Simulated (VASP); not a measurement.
# LiPb (P1) in VASP: notebook

The runs below take LiPb through single point, with PBEsol.

Everything below comes from runs of VASP 6.6.1. Logs are shortened: lines on timing, memory, paths and dates and some standing lists are left out, and cuts for length are marked.

### Step 1. The cell of the first run

The typed cell holds 2 atoms: a = 3.543 Å, b = 3.343 Å, c = 3.560 Å, α = 91.14°, β = 90.06°, γ = 89.67°.

### Step 2. Single point, PBEsol

INCAR reads:

```
SYSTEM = LiPb
PREC = Accurate ; ENCUT = 750
EDIFF = 1E-6 ; ISMEAR = -1
SIGMA = 0.05 ; LREAL = .False.
LASPH = .True. ; NELM = 120
ALGO = Normal ; ISIF = 2
LWAVE = .False. ; LCHARG = .False.
GGA = PS ; NBANDS = 16
GGA_COMPAT = .False.
```

KPOINTS reads:

```
regular mesh
0
Gamma
  6 6 6
  0 0 0
```

POSCAR reads:

```
LiPb
1.0
    3.5427800000      0.0099600000     -0.0018100000
    0.0099600000      3.3426100000     -0.0344300000
   -0.0018100000     -0.0344300000      3.5594000000
Li Pb
1 1
Direct
    0.4970100000      0.5061700000      0.4942000000
    0.0096300000      0.0061100000      0.9961800000
```

Potentials or basis: VASP PAW PBE potentials, release 64 (Li_sv, Pb_d).

Run with:

```console
$ cat potpaw_PBE.64/Li_sv/POTCAR potpaw_PBE.64/Pb_d/POTCAR > POTCAR
$ mpirun -np 1 vasp_std > vasp.out
```

OUTCAR:

```text
SYSTEM = LiPb
   PREC = Accurate
   ENCUT = 750
   EDIFF = 1E-6
   ISMEAR = -1
   LREAL = .False.
   LASPH = .True.
   NELM = 120
   ISIF = 2
   GGA = PS

 ion  position               nearest neighbor table
   1  0.497  0.506  0.494-   2 2.97   2 2.97   2 3.00   2 3.01   2 3.02   2 3.03   2 3.06   2 3.06

   2  0.010  0.006  0.996-   1 2.97   1 2.97   1 3.00   1 3.01   1 3.02   1 3.03   1 3.06   1 3.06

  LATTYP: Found a triclinic cell.
 ALAT       =     3.3428021537
 B/A-ratio  =     1.0648452445
 C/A-ratio  =     1.0598277433
 COS(alpha) =     0.0010465517
 COS(beta)  =     0.0057959646
 COS(gamma) =     0.0199727428

  Lattice vectors:

 A1 = (  -0.0099600000,  -3.3426100000,   0.0344300000)
 A2 = (  -0.0018100000,  -0.0344300000,   3.5594000000)
 A3 = (  -3.5427800000,  -0.0099600000,   0.0018100000)

Analysis of symmetry for initial positions (statically):
=====================================================================
 Subroutine PRICEL returns:
 Original cell was already a primitive cell.

 Routine SETGRP: Setting up the symmetry group for a
 triclinic supercell.

 Subroutine GETGRP returns: Found  1 space group operations
 (whereof  1 operations were pure point group operations)
 out of a pool of  2 trial point group operations.

The static configuration has the point symmetry C_1 .

Analysis of symmetry for dynamics (positions and initial velocities):
=====================================================================
 Subroutine PRICEL returns:
 Original cell was already a primitive cell.

 Routine SETGRP: Setting up the symmetry group for a
 triclinic supercell.

 Subroutine GETGRP returns: Found  1 space group operations
 (whereof  1 operations were pure point group operations)
 out of a pool of  2 trial point group operations.

The dynamic configuration has the point symmetry C_1 .

 Subroutine INISYM returns: Found  1 space group operations
 (whereof  1 operations are pure point group operations),
 and found     1 'primitive' translations

----------------------------------------------------------------------------------------

                                     Primitive cell

  volume of cell :      42.1463

  direct lattice vectors                    reciprocal lattice vectors
     3.542780000  0.009960000 -0.001810000     0.282266640 -0.000839677  0.000135414
     0.009960000  3.342610000 -0.034430000    -0.000839677  0.299199725  0.002893726
    -0.001810000 -0.034430000  3.559400000     0.000135414  0.002893726  0.280974287

  length of vectors
     3.542794463  3.342802154  3.559566977     0.282267922  0.299214897  0.280989220

  position of ions in fractional coordinates (direct lattice)
     0.497010000  0.506170000  0.494200000
     0.009630000  0.006110000  0.996180000

  ion indices of the primitive-cell ions
   primitive index   ion index
                 1           1
                 2           2

----------------------------------------------------------------------------------------

 KPOINTS: regular mesh

Automatic generation of k-mesh.
 Grid dimensions read from file:
 generate k-points for:    6    6    6

 Generating k-lattice:

  Cartesian coordinates                     Fractional coordinates (reciprocal lattice)
     0.047044440 -0.000139946  0.000022569     0.166666667  0.000000000  0.000000000
    -0.000139946  0.049866621  0.000482288     0.000000000  0.166666667 -0.000000000
     0.000022569  0.000482288  0.046829048     0.000000000  0.000000000  0.166666667

  Length of vectors
     0.047044654  0.049869149  0.046831537

  Shift w.r.t. Gamma in fractional coordinates (k-lattice)
     0.000000000  0.000000000  0.000000000

 Subroutine IBZKPT returns following result:
 ===========================================

 Found    112 irreducible k-points:

 Following reciprocal coordinates:
            Coordinates               Weight
  0.000000  0.000000  0.000000      1.000000
  0.166667  0.000000 -0.000000      2.000000
  0.333333  0.000000 -0.000000      2.000000
  0.500000 -0.000000  0.000000      1.000000
 -0.000000  0.166667  0.000000      2.000000
  0.166667  0.166667 -0.000000      2.000000
[... 16 lines left out ...]
  0.333333  0.000000  0.166667      2.000000
  0.500000 -0.000000  0.166667      2.000000
 [... further k-points ...]
   k-points           NKPTS =    112   k-points in BZ     NKDIM =    112   number of bands    NBANDS=     16
   number of dos      NEDOS =    301   number of ions     NIONS =      2
   total plane-waves  NPLWV =  30720
   dimension x,y,z NGX =    32 NGY =   30 NGZ =   32
   dimension x,y,z NGXF=    64 NGYF=   60 NGZF=   64
   ions per type =               1   1
   NGX,Y,Z   is equivalent  to a cutoff of  15.02, 14.92, 14.95 a.u.
   NGXF,Y,Z  is equivalent  to a cutoff of  30.03, 29.84, 29.89 a.u.
 SYSTEM =  LiPb
   PREC   = accura    normal or accurate (medium, high low for compatibility)
   ISTART =      0    job   : 0-new  1-cont  2-samecut
   ICHARG =      2    charge: 1-file 2-atom 10-const
   ISPIN  =      1    spin polarized calculation?
   LNONCOLLINEAR =      F non collinear calculations
   LSORBIT =      F    spin-orbit coupling
   LASPH  =      T    aspherical Exc in radial PAW
   ENCUT  =  750.0 eV  55.12 Ry    7.42 a.u.   7.91  7.46  7.95*2*pi/ulx,y,z
   NELM   =    120;   NELMIN=  2; NELMDL= -5     # of ELM steps
   EDIFF  = 0.1E-05   stopping-criterion for ELM
   LREAL  =      F    real-space projection
[... 7 lines left out ...]
   TEBEG  =    0.0;   TEEND  =   0.0 temperature during run
   PSTRESS=    0.0 pullay stress
   NELECT =      17.0000    total number of electrons
   NUPDOWN=      -1.0000    fix difference up-down
   EMIN   =  10.00;   EMAX   =-10.00  energy-range for DOS
   EFERMI =   0.00;   METHOD = LEGACY
   ISMEAR =    -1;   SIGMA  =   0.05  broadening in eV -4-tet -1-fermi 0-gaus
   EFERMI_NEDOS =   21; number of points for ismear=-14 and -15
   IALGO  =     38    algorithm
   IMIX   =      4    mixing-type and parameters
     AMIX     =   0.40;   BMIX     =  1.00
     AMIX_MAG =   1.60;   BMIX_MAG =  1.00
  volume/ion in A,a.u.               =      21.07       142.21
  Fermi-wavevector in a.u.,A,eV,Ry     =   1.209589  2.285792 19.906767  1.463106
  Thomas-Fermi vector in A             =   2.345162
   LORBIT       =      0    0 simple, 1 ext, 2 COOP (PROOUT), +10 PAW based schemes
   GGA     = PS    functional components
   LHFCALC =     F    Hartree Fock is set to
   AEXX    =    0.0000 exact exchange contribution
   IVDW    =     0    specifies the selected vdW correction
   LEPSILON=     F    determine dielectric tensor
   LRPA    =     F    only Hartree local field effects (RPA)
 non-spin polarized calculation
  energy-cutoff  :      750.00
  volume of cell :       42.15
 maximum number of plane-waves:      1992
   NGX = 15   NGY = 15   NGZ = 15

 number of electron      17.0000004 magnetization

 Free energy of the ion-electron system (eV)
  ---------------------------------------------------
  ext. energy  EPLUGINS =         0.00000000
  ---------------------------------------------------
  free energy    TOTEN  =        -6.58129260 eV

  energy without entropy =       -6.57615582  energy(sigma->0) =       -6.57872421

 E-fermi :   5.9823     XC(G=0):  -9.7800

 val. band max:        5.9762300718   @ k =   0.1667   0.0000   0.1667
 cond. band min:       5.9852081272   @ k =  -0.1667   0.0000   0.1667
 fundamental gap:      0.0089780554
 Fermi energy:         5.9823218477

 k-point     1 :       0.0000    0.0000    0.0000
  band No.  band energies     occupation
      1     -40.0889      2.00000
      2     -11.0531      2.00000
      3     -10.9686      2.00000
      4     -10.7320      2.00000
      5     -10.7006      2.00000
      6     -10.6997      2.00000
[... 8 lines left out ...]
     15      18.7911      0.00000
     16      19.5071      0.00000

 k-point     2 :       0.1667    0.0000   -0.0000
  band No.  band energies     occupation
      1     -40.0886      2.00000
      2     -11.0409      2.00000
      3     -10.9236      2.00000
      4     -10.7522      2.00000
      5     -10.7180      2.00000
      6     -10.6990      2.00000
[... 8 lines left out ...]
     15      17.8556      0.00000
     16      18.1282      0.00000

 k-point     3 :       0.3333    0.0000   -0.0000
  band No.  band energies     occupation
      1     -40.0879      2.00000
      2     -11.0273      2.00000
      3     -10.8241      2.00000
      4     -10.7922      2.00000
      5     -10.7543      2.00000
      6     -10.6958      2.00000
[... 8 lines left out ...]
     15      16.1913      0.00000
     16      17.2164      0.00000

 k-point     4 :       0.5000   -0.0000    0.0000
  band No.  band energies     occupation
      1     -40.0876      2.00000
      2     -11.0222      2.00000
      3     -10.8121      2.00000
      4     -10.7745      2.00000
      5     -10.7714      2.00000
      6     -10.6942      2.00000
[... 8 lines left out ...]
     15      15.8709      0.00000
     16      16.1400      0.00000

 k-point     5 :      -0.0000    0.1667    0.0000
  band No.  band energies     occupation
      1     -40.0883      2.00000
      2     -10.9656      2.00000
      3     -10.9595      2.00000
      4     -10.7354      2.00000
      5     -10.7346      2.00000
      6     -10.7271      2.00000
[... 8 lines left out ...]
     15      17.6741      0.00000
     16      18.3493      0.00000

 k-point     6 :       0.1667    0.1667   -0.0000
  band No.  band energies     occupation
      1     -40.0879      2.00000
      2     -10.9565      2.00000
      3     -10.9097      2.00000
      4     -10.7558      2.00000
      5     -10.7470      2.00000
      6     -10.7328      2.00000
[... 8 lines left out ...]
     15      16.7016      0.00000
     16      17.4154      0.00000

 k-point     7 :       0.3333    0.1667    0.0000
  band No.  band energies     occupation
      1     -40.0873      2.00000
      2     -10.9493      2.00000
      3     -10.8020      2.00000
      4     -10.7946      2.00000
      5     -10.7862      2.00000
      6     -10.7288      2.00000
[... 8 lines left out ...]
     15      17.3888      0.00000
     16      19.3673      0.00000

 k-point     8 :       0.5000    0.1667    0.0000
  band No.  band energies     occupation
      1     -40.0870      2.00000
      2     -10.9456      2.00000
      3     -10.8164      2.00000
      4     -10.8058      2.00000
      5     -10.7460      2.00000
      6     -10.7269      2.00000
[... 8 lines left out ...]
     15      18.2820      0.00000
     16      18.8786      0.00000

 k-point     9 :      -0.3333    0.1667    0.0000
  band No.  band energies     occupation
      1     -40.0873      2.00000
      2     -10.9493      2.00000
      3     -10.8007      2.00000
      4     -10.7955      2.00000
      5     -10.7864      2.00000
      6     -10.7288      2.00000
[... 8 lines left out ...]
     15      17.4648      0.00000
     16      19.4093      0.00000
[... 172 lines left out ...]
 k-point    19 :       0.3333    0.5000    0.0000
  band No.  band energies     occupation
      1     -40.0854      2.00000
      2     -10.9131      2.00000
      3     -10.8500      2.00000
      4     -10.8254      2.00000
      5     -10.7744      2.00000
      6     -10.5960      2.00000
[... 8 lines left out ...]
     15      18.1422      0.00000
     16      18.7704      0.00000

 k-point    20 :       0.5000    0.5000    0.0000
  band No.  band energies     occupation
      1     -40.0851      2.00000
      2     -10.9390      2.00000
      3     -10.8331      2.00000
      4     -10.8207      2.00000
      5     -10.7928      2.00000
      6     -10.5493      2.00000
[... 8 lines left out ...]
     15      17.0174      0.00000
     16      17.7966      0.00000

 k-point    21 :       0.0000   -0.0000    0.1667
  band No.  band energies     occupation
      1     -40.0886      2.00000
      2     -11.0432      2.00000
      3     -10.9237      2.00000
      4     -10.7511      2.00000
      5     -10.7181      2.00000
      6     -10.6983      2.00000
[... 8 lines left out ...]
     15      17.8313      0.00000
     16      18.0541      0.00000

 k-point    22 :       0.1667    0.0000    0.1667
  band No.  band energies     occupation
      1     -40.0883      2.00000
      2     -11.0246      2.00000
      3     -10.8837      2.00000
      4     -10.7726      2.00000
      5     -10.7172      2.00000
      6     -10.7155      2.00000
[... 8 lines left out ...]
     15      17.4907      0.00000
     16      18.2193      0.00000

 k-point    23 :       0.3333    0.0000    0.1667
  band No.  band energies     occupation
      1     -40.0876      2.00000
      2     -11.0038      2.00000
      3     -10.8153      2.00000
      4     -10.7883      2.00000
      5     -10.7523      2.00000
      6     -10.7126      2.00000
[... 8 lines left out ...]
     15      16.8998      0.00000
     16      18.7461      0.00000

 k-point    24 :       0.5000   -0.0000    0.1667
  band No.  band energies     occupation
      1     -40.0873      2.00000
      2     -10.9968      2.00000
      3     -10.8365      2.00000
      4     -10.7702      2.00000
      5     -10.7378      2.00000
      6     -10.7108      2.00000
[... 8 lines left out ...]
     15      16.8794      0.00000
     16      17.1676      0.00000

 [... further k-points ...]

------------------------ aborting loop because EDIFF is reached ----------------------------------------

  FORCE on cell =-STRESS in cart. coord.  units (eV):
  Direction    XX          YY          ZZ          XY          YZ          ZX
  --------------------------------------------------------------------------------------
  -------------------------------------------------------------------------------------
  Total        0.0616680      0.6559555      0.1238736     -0.0346202      0.1273919      0.0044238
  in kB        2.3442883     24.9359130      4.7090114     -1.3160734      4.8427577      0.1681701
  external PRESSURE =      10.6630709 kB  Pullay stress =       0.0000000 kB

 VOLUME and BASIS-vectors are now :
 -----------------------------------------------------------------------------
  energy-cutoff  :      750.00
  volume of cell :       42.15
      direct lattice vectors                 reciprocal lattice vectors
     3.542780000  0.009960000 -0.001810000     0.282266640 -0.000839677  0.000135414
     0.009960000  3.342610000 -0.034430000    -0.000839677  0.299199725  0.002893726
    -0.001810000 -0.034430000  3.559400000     0.000135414  0.002893726  0.280974287

 POSITION                                       TOTAL-FORCE (eV/Angst)
 -----------------------------------------------------------------------------------
      1.76494      1.67986      1.74073         0.079665     -0.001093      0.012969
      0.03237     -0.01378      3.54558        -0.079665      0.001093     -0.012969
 -----------------------------------------------------------------------------------
    total drift:                               -0.000275      0.000271     -0.000281

  FREE ENERGIE OF THE ION-ELECTRON SYSTEM (eV)
  ---------------------------------------------------
  free  energy   TOTEN  =        -6.5812925984 eV

  energy  without entropy=       -6.5761558159  energy(sigma->0) =       -6.57872421
```

Wall time 68 s (1 thread of Intel Xeon Platinum 8488C (Sapphire Rapids), shared host); peak memory 0.26 GiB.

What came out:

```
Free energy            : -6.5813 eV
Pressure               : 1.1 GPa
Largest force          : 0.081 eV/Å
Band gap on the k mesh : zero (an odd number of electrons rules out a gap without spin polarisation)
```

Forces in eV/Å, atoms in the order of the input:
```
Li   0.080 -0.001  0.013
Pb  -0.080  0.001 -0.013
```

Stress tensor (GPa, compression positive):
```
 0.23 -0.13  0.02
-0.13  2.49  0.48
 0.02  0.48  0.47
```

Caveat: the PAW data sets were made with another functional, which shifts forces and pressure a little; spin-orbit coupling is left out, which moves the levels of the heavy elements.

### Step 3. Single point, PBEsol

INCAR is that of step 2.

KPOINTS is that of step 2.

Edit POSCAR of step 2 so:

```diff
@@ -8,3 +8,3 @@
 Direct
-    0.4970100000      0.5061700000      0.4942000000
+    0.4970058016      0.5076659986      0.4942144686
     0.0096300000      0.0061100000      0.9961800000
```

Potentials or basis: VASP PAW PBE potentials, release 64 (Li_sv, Pb_d).

Run with:

```console
$ cat potpaw_PBE.64/Li_sv/POTCAR potpaw_PBE.64/Pb_d/POTCAR > POTCAR
$ mpirun -np 1 vasp_std > vasp.out
```

Wall time 74 s (1 thread of Intel Xeon Platinum 8488C (Sapphire Rapids), shared host); peak memory 0.26 GiB.

The run converged. Its results:

- Free energy: -6.5813 eV
- Pressure: 1.1 GPa
- Largest force: 0.081 eV/Å
- Band gap on the k mesh: zero (an odd number of electrons rules out a gap without spin polarisation)

Forces on the atoms (eV/Å):
```
Li   0.080 -0.009  0.012
Pb  -0.080  0.009 -0.012
```

Stress tensor (GPa, compression positive):
```
 0.23 -0.14  0.02
-0.14  2.49  0.48
 0.02  0.48  0.47
```

Levels at points of the mesh, in eV from the Fermi level:
| k point | band 7 | band 8 | band 9 | band 10 | band 11 | band 12 |
| --- | --- | --- | --- | --- | --- | --- |
| (0.00, 0.00, 0.00) | -10.90 | 1.71 | 1.81 | 3.21 | 5.41 | 6.07 |
| (0.50, 0.00, 0.00) | -9.42 | -4.30 | 4.03 | 5.58 | 6.13 | 6.84 |
| (0.00, 0.50, 0.00) | -8.89 | -4.25 | 4.49 | 4.60 | 5.76 | 7.15 |
| (0.50, 0.50, 0.00) | -7.19 | -3.12 | -2.79 | 2.35 | 6.34 | 8.07 |
| (0.00, 0.00, 0.50) | -9.45 | -4.30 | 4.10 | 5.53 | 6.20 | 6.89 |
| (0.50, 0.00, 0.50) | -7.78 | -3.20 | -3.17 | 2.03 | 7.40 | 9.06 |
| (0.00, 0.50, 0.50) | -7.23 | -3.17 | -2.78 | 2.34 | 6.43 | 8.21 |
| (0.50, 0.50, 0.50) | -5.68 | -1.11 | -0.59 | -0.54 | 2.30 | 2.48 |

Caveat: the PAW data sets were made with another functional, which shifts forces and pressure a little; spin-orbit coupling is left out, which moves the levels of the heavy elements.

(Continued in part 2 of 2.)
